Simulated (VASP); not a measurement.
# YbSn (P4/mmm) in VASP: single point with r2SCAN

Aim: the single point of YbSn with r2SCAN.

Everything below comes from runs of VASP 6.6.1. Logs are shortened: lines on timing, memory, paths and dates and some standing lists are left out, and cuts for length are marked.

### Step 1. The cell of the first run

It takes space group P4/mmm (No. 123, tetragonal). Conventional cell: a = 3.461 Å, b = 3.461 Å, c = 4.342 Å, α = 90.00°, β = 90.00°, γ = 90.00°. Sn (site symmetry 4/mmm) has 8 Yb at 3.27 Å and 6 Sn at 3.46 to 4.34 Å within 4.4 Å. Within 4.4 Å of Yb (site symmetry 4/mmm) lie 8 Sn at 3.27 Å and 6 Yb at 3.46 to 4.34 Å.

### Step 2. Single point, r2SCAN

POSCAR reads:

```
YbSn
1.0
    4.8943181700      0.0000000000      0.0000000000
    0.0000000000      4.8943181700      0.0000000000
    0.0000000000      0.0000000000      4.3417338600
Sn Yb
2 2
Direct
    0.0000000000      0.0000000000      0.0000000000
    0.5000000000      0.5000000000      0.0000000000
    0.0000000000      0.5000000000      0.5000000000
    0.5000000000      0.0000000000      0.5000000000
```

INCAR.step1 reads:

```
PREC = Accurate
ENCUT = 520
ISMEAR = -1
SIGMA = 0.1
LREAL = F
LASPH = T
NELM = 60
NBANDS = 46
GGA = PE
ALGO = Normal
EDIFF = 1E-4
LWAVE = T
LCHARG = F
```

INCAR.step2 reads:

```
PREC = Accurate
ENCUT = 520
EDIFF = 1E-7
ISMEAR = -1
SIGMA = 0.1
LREAL = F
LASPH = T
NELM = 60
ALGO = Normal
ISIF = 2
LWAVE = F
LCHARG = F
METAGGA = R2SCAN
LMIXTAU = T
NBANDS = 46
ISTART = 1
```

KPOINTS reads:

```
regular mesh
0
Gamma
  5 5 6
```

Potentials or basis: VASP PAW PBE potentials, release 64 (Sn_d, Yb).

Started as:

```
> cat potpaw_PBE.64/Sn_d/POTCAR potpaw_PBE.64/Yb/POTCAR > POTCAR
> cp INCAR.step1 INCAR
> mpirun -np 1 vasp_std > vasp.out
> cp INCAR.step2 INCAR
> mpirun -np 1 vasp_std > vasp.out
```

OUTCAR:

```text
PREC = Accurate
   ENCUT = 520
   EDIFF = 1E-7
   ISMEAR = -1
   LREAL = F
   LASPH = T
   NELM = 60
   ISIF = 2
   METAGGA = R2SCAN
   ISTART = 1

 ion  position               nearest neighbor table
   1  0.000  0.000  0.000-   3 3.27   4 3.27   3 3.27   4 3.27   3 3.27   3 3.27   4 3.27   4 3.27
                             2 3.46   2 3.46   2 3.46   2 3.46
   2  0.500  0.500  0.000-   3 3.27   4 3.27   3 3.27   4 3.27   4 3.27   4 3.27   3 3.27   3 3.27
                             1 3.46   1 3.46   1 3.46   1 3.46
   3  0.000  0.500  0.500-   1 3.27   2 3.27   1 3.27   2 3.27   1 3.27   1 3.27   2 3.27   2 3.27
                             4 3.46   4 3.46   4 3.46   4 3.46
   4  0.500  0.000  0.500-   1 3.27   2 3.27   1 3.27   2 3.27   2 3.27   2 3.27   1 3.27   1 3.27
                             3 3.46   3 3.46   3 3.46   3 3.46

  LATTYP: Found a simple tetragonal cell.
 ALAT       =     4.8943181700
 C/A-ratio  =     0.8870967741

  Lattice vectors:

 A1 = (   4.8943181700,   0.0000000000,   0.0000000000)
 A2 = (   0.0000000000,   4.8943181700,   0.0000000000)
 A3 = (   0.0000000000,   0.0000000000,   4.3417338600)

Analysis of symmetry for initial positions (statically):
=====================================================================
 Subroutine PRICEL returns following result:

  LATTYP: Found a simple tetragonal cell.
 ALAT       =     3.4608055673
 C/A-ratio  =     1.2545442891

  Lattice vectors:

 A1 = (   2.4471590850,  -2.4471590850,   0.0000000000)
 A2 = (   2.4471590850,   2.4471590850,   0.0000000000)
 A3 = (   0.0000000000,   0.0000000000,   4.3417338600)

   2 primitive cells build up your supercell.

 Routine SETGRP: Setting up the symmetry group for a
 simple tetragonal supercell.

 Subroutine GETGRP returns: Found 16 space group operations
 (whereof 16 operations were pure point group operations)
 out of a pool of 16 trial point group operations.

The static configuration has the point symmetry D_4h.

Analysis of symmetry for dynamics (positions and initial velocities):
=====================================================================
 Subroutine PRICEL returns following result:

  LATTYP: Found a simple tetragonal cell.
 ALAT       =     3.4608055673
 C/A-ratio  =     1.2545442891

  Lattice vectors:

 A1 = (   2.4471590850,  -2.4471590850,   0.0000000000)
 A2 = (   2.4471590850,   2.4471590850,   0.0000000000)
 A3 = (   0.0000000000,   0.0000000000,   4.3417338600)

   2 primitive cells build up your supercell.

 Routine SETGRP: Setting up the symmetry group for a
 simple tetragonal supercell.

 Subroutine GETGRP returns: Found 16 space group operations
 (whereof 16 operations were pure point group operations)
 out of a pool of 16 trial point group operations.

The dynamic configuration has the point symmetry D_4h.

 Subroutine INISYM returns: Found 16 space group operations
 (whereof 16 operations are pure point group operations),
 and found     2 'primitive' translations

----------------------------------------------------------------------------------------

                                     Primitive cell

  volume of cell :      52.0017

  direct lattice vectors                    reciprocal lattice vectors
     2.447159085 -2.447159085  0.000000000     0.204318552 -0.204318552  0.000000000
     2.447159085  2.447159085  0.000000000     0.204318552  0.204318552  0.000000000
     0.000000000  0.000000000  4.341733860     0.000000000  0.000000000  0.230322731

  length of vectors
     3.460805567  3.460805567  4.341733860     0.288950067  0.288950067  0.230322731

  position of ions in fractional coordinates (direct lattice)
     0.000000000  0.000000000  0.000000000
     0.500000000  0.500000000  0.500000000

  ion indices of the primitive-cell ions
   primitive index   ion index
                 1           1
                 2           3

----------------------------------------------------------------------------------------

 KPOINTS: regular mesh

Automatic generation of k-mesh.
 Grid dimensions read from file:
 generate k-points for:    5    5    6

 Generating k-lattice:

  Cartesian coordinates                     Fractional coordinates (reciprocal lattice)
     0.040863710  0.000000000  0.000000000     0.200000000  0.000000000  0.000000000
     0.000000000  0.040863710  0.000000000     0.000000000  0.200000000  0.000000000
     0.000000000  0.000000000  0.038387122     0.000000000  0.000000000  0.166666667

  Length of vectors
     0.040863710  0.040863710  0.038387122

  Shift w.r.t. Gamma in fractional coordinates (k-lattice)
     0.000000000  0.000000000  0.000000000

 Subroutine IBZKPT returns following result:
 ===========================================

 Found     24 irreducible k-points:

 Following reciprocal coordinates:
            Coordinates               Weight
  0.000000  0.000000  0.000000      1.000000
  0.200000  0.000000  0.000000      4.000000
  0.400000  0.000000  0.000000      4.000000
  0.200000  0.200000  0.000000      4.000000
  0.400000  0.200000  0.000000      8.000000
  0.400000  0.400000  0.000000      4.000000
[... 16 lines left out ...]
  0.400000  0.200000  0.500000      8.000000
  0.400000  0.400000  0.500000      4.000000
   k-points           NKPTS =     24   k-points in BZ     NKDIM =     24   number of bands    NBANDS=     46
   number of dos      NEDOS =    301   number of ions     NIONS =      4
   total plane-waves  NPLWV =  41472
   dimension x,y,z NGX =    36 NGY =   36 NGZ =   32
   dimension x,y,z NGXF=    72 NGYF=   72 NGZF=   64
   ions per type =               2   2
   NGX,Y,Z   is equivalent  to a cutoff of  12.23, 12.23, 12.25 a.u.
   NGXF,Y,Z  is equivalent  to a cutoff of  24.46, 24.46, 24.51 a.u.
 SYSTEM =  unknown system
   PREC   = accura    normal or accurate (medium, high low for compatibility)
   ISTART =      1    job   : 0-new  1-cont  2-samecut
   ICHARG =      0    charge: 1-file 2-atom 10-const
   ISPIN  =      1    spin polarized calculation?
   LNONCOLLINEAR =      F non collinear calculations
   LSORBIT =      F    spin-orbit coupling
   LASPH  =      T    aspherical Exc in radial PAW
   ENCUT  =  520.0 eV  38.22 Ry    6.18 a.u.   9.10  9.10  8.07*2*pi/ulx,y,z
   NELM   =     60;   NELMIN=  2; NELMDL=  0     # of ELM steps
   EDIFF  = 0.1E-06   stopping-criterion for ELM
   LREAL  =      F    real-space projection
   EDIFFG = 0.1E-05   stopping-criterion for IOM
   NSW    =      0    number of steps for IOM
   IBRION =     -1    ionic relax: 0-MD 1-quasi-New 2-CG
   NFREE  =      0    steps in history (QN), initial steepest desc. (CG)
   ISIF   =      2    stress and relaxation
   ISYM   =      2    0-nonsym 1-usesym 2-fastsym
   POTIM  = 0.5000    time-step for ionic-motion
   TEBEG  =    0.0;   TEEND  =   0.0 temperature during run
   PSTRESS=    0.0 pullay stress
   NELECT =      76.0000    total number of electrons
   NUPDOWN=      -1.0000    fix difference up-down
   EMIN   =  10.00;   EMAX   =-10.00  energy-range for DOS
   EFERMI =   0.00;   METHOD = LEGACY
   ISMEAR =    -1;   SIGMA  =   0.10  broadening in eV -4-tet -1-fermi 0-gaus
   EFERMI_NEDOS =   21; number of points for ismear=-14 and -15
   IALGO  =     38    algorithm
   IMIX   =      4    mixing-type and parameters
     AMIX     =   0.40;   BMIX     =  1.00
     AMIX_MAG =   1.60;   BMIX_MAG =  1.00
  volume/ion in A,a.u.               =      26.00       175.46
  Fermi-wavevector in a.u.,A,eV,Ry     =   1.474564  2.786521 29.583660  2.174338
  Thomas-Fermi vector in A             =   2.589320
   LORBIT       =      0    0 simple, 1 ext, 2 COOP (PROOUT), +10 PAW based schemes
   METAGGA = R2SCAN    functional components
   LHFCALC =     F    Hartree Fock is set to
   AEXX    =    0.0000 exact exchange contribution
   IVDW    =     0    specifies the selected vdW correction
   LEPSILON=     F    determine dielectric tensor
   LRPA    =     F    only Hartree local field effects (RPA)
 non-spin polarized calculation
  energy-cutoff  :      520.00
  volume of cell :      104.00
 maximum number of plane-waves:      2820
   NGX = 19   NGY = 19   NGZ = 17

 number of electron      75.9999976 magnetization

 Free energy of the ion-electron system (eV)
  ---------------------------------------------------
  ext. energy  EPLUGINS =         0.00000000
  ---------------------------------------------------
  free energy    TOTEN  =      -123.53043040 eV

  energy without entropy =     -123.36853896  energy(sigma->0) =     -123.44948468

 E-fermi :   5.6594     XC(G=0): -11.5845

 val. band max:        5.6547854654   @ k =   0.0000   0.0000   0.0000
 cond. band min:       5.6690794828   @ k =   0.4000   0.0000   0.1667
 fundamental gap:      0.0142940174
 Fermi energy:         5.6594441229

 k-point     1 :       0.0000    0.0000    0.0000
  band No.  band energies     occupation
      1     -47.7272      2.00000
      2     -47.6985      2.00000
      3     -19.6160      2.00000
      4     -19.6160      2.00000
      5     -19.4362      2.00000
      6     -19.3515      2.00000
[... 38 lines left out ...]
     45       9.1736      0.00000
     46       9.1736      0.00000

 k-point     2 :       0.2000    0.0000    0.0000
  band No.  band energies     occupation
      1     -47.7244      2.00000
      2     -47.7012      2.00000
      3     -19.5938      2.00000
      4     -19.5880      2.00000
      5     -19.4303      2.00000
      6     -19.3619      2.00000
[... 38 lines left out ...]
     45       9.3305      0.00000
     46      10.3038      0.00000

 k-point     3 :       0.4000    0.0000    0.0000
  band No.  band energies     occupation
      1     -47.7172      2.00000
      2     -47.7083      2.00000
      3     -19.5296      2.00000
      4     -19.5141      2.00000
      5     -19.4370      2.00000
      6     -19.4211      2.00000
[... 1018 lines left out ...]
     45       9.9351      0.00000
     46      10.3417      0.00000

 k-point    24 :       0.4000    0.4000    0.5000
  band No.  band energies     occupation
      1     -47.7135      2.00000
      2     -47.7108      2.00000
      3     -19.6576      2.00000
      4     -19.6294      2.00000
      5     -19.4380      2.00000
      6     -19.4294      2.00000
[... 38 lines left out ...]
     45      10.1572      0.00000
     46      10.3630      0.00000

------------------------ aborting loop because EDIFF is reached ----------------------------------------

  FORCE on cell =-STRESS in cart. coord.  units (eV):
  Direction    XX          YY          ZZ          XY          YZ          ZX
  --------------------------------------------------------------------------------------
  -------------------------------------------------------------------------------------
  Total        0.3724617      0.3724617      0.8137658      0.0000000      0.0000000      0.0000000
  in kB        5.7377897      5.7377897     12.5360994      0.0000000      0.0000000      0.0000000
  external PRESSURE =       8.0038929 kB  Pullay stress =       0.0000000 kB

 VOLUME and BASIS-vectors are now :
 -----------------------------------------------------------------------------
  energy-cutoff  :      520.00
  volume of cell :      104.00
      direct lattice vectors                 reciprocal lattice vectors
     4.894318170  0.000000000  0.000000000     0.204318552  0.000000000  0.000000000
     0.000000000  4.894318170  0.000000000     0.000000000  0.204318552  0.000000000
     0.000000000  0.000000000  4.341733860     0.000000000  0.000000000  0.230322731

 POSITION                                       TOTAL-FORCE (eV/Angst)
 -----------------------------------------------------------------------------------
      0.00000      0.00000      0.00000         0.000000      0.000000      0.000000
      2.44716      2.44716      0.00000        -0.000000     -0.000000      0.000000
      0.00000      2.44716      2.17087         0.000000      0.000000     -0.000000
      2.44716      0.00000      2.17087         0.000000      0.000000      0.000000
 -----------------------------------------------------------------------------------
    total drift:                                0.000000      0.000000      0.000000

  FREE ENERGIE OF THE ION-ELECTRON SYSTEM (eV)
  ---------------------------------------------------
  free  energy   TOTEN  =      -123.5304303962 eV

  energy  without entropy=     -123.3685389611  energy(sigma->0) =     -123.44948468
```

It took 17 min on 1 thread of Intel Xeon Platinum 8259CL at 2.50GHz (Skylake/Cascade Lake), shared host; peak memory 0.28 GiB.

What came out:

* Free energy: -123.5304 eV
* Pressure: 0.8 GPa
* Band gap on the k mesh: zero (bands 38 and 39 overlap by 0.89 eV)

Stress tensor (GPa, compression positive):
```
0.57 0.00 0.00
0.00 0.57 0.00
0.00 0.00 1.25
```

Caveat: the PAW data sets were made with another functional, which shifts forces and pressure a little; spin-orbit coupling is left out, which moves the levels of the heavy elements.
